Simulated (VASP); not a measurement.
Level of theory: r2SCAN meta-GGA, VASP's PBE PAW potentials (set 64) (plane waves; VASP). For the first row: Numerical set-up: 400 eV cut-off, 8×8×8 Γ-centred mesh, tetrahedra with Blöchl corrections, potentials Zn Te.

```json
[
 {"system": "ZnTe (zinc blende)", "energy (eV/atom)": "-17.7252"},
 {"system": "Zn (hcp)", "energy (eV/atom)": "-8.8929"},
 {"system": "Te (trig)", "energy (eV/atom)": "-25.4140"}
]
```

The references are the elements' solids at the same level; no temperature or zero-point terms are added.   Spin-orbit coupling is left out.

Task: What is the formation energy per atom of ZnTe?

Result: The references average (1×(-8.8929) + 1×(-25.4140))/2 = -17.1534 eV, so the formation energy is -17.7252 − (-17.1534) = -0.572 eV/atom. Measured: -0.610 eV/atom at 298 K (as given by Yubo Zhang et al., npj Computational Materials (2018), doi:10.1038/s41524-018-0065-z).
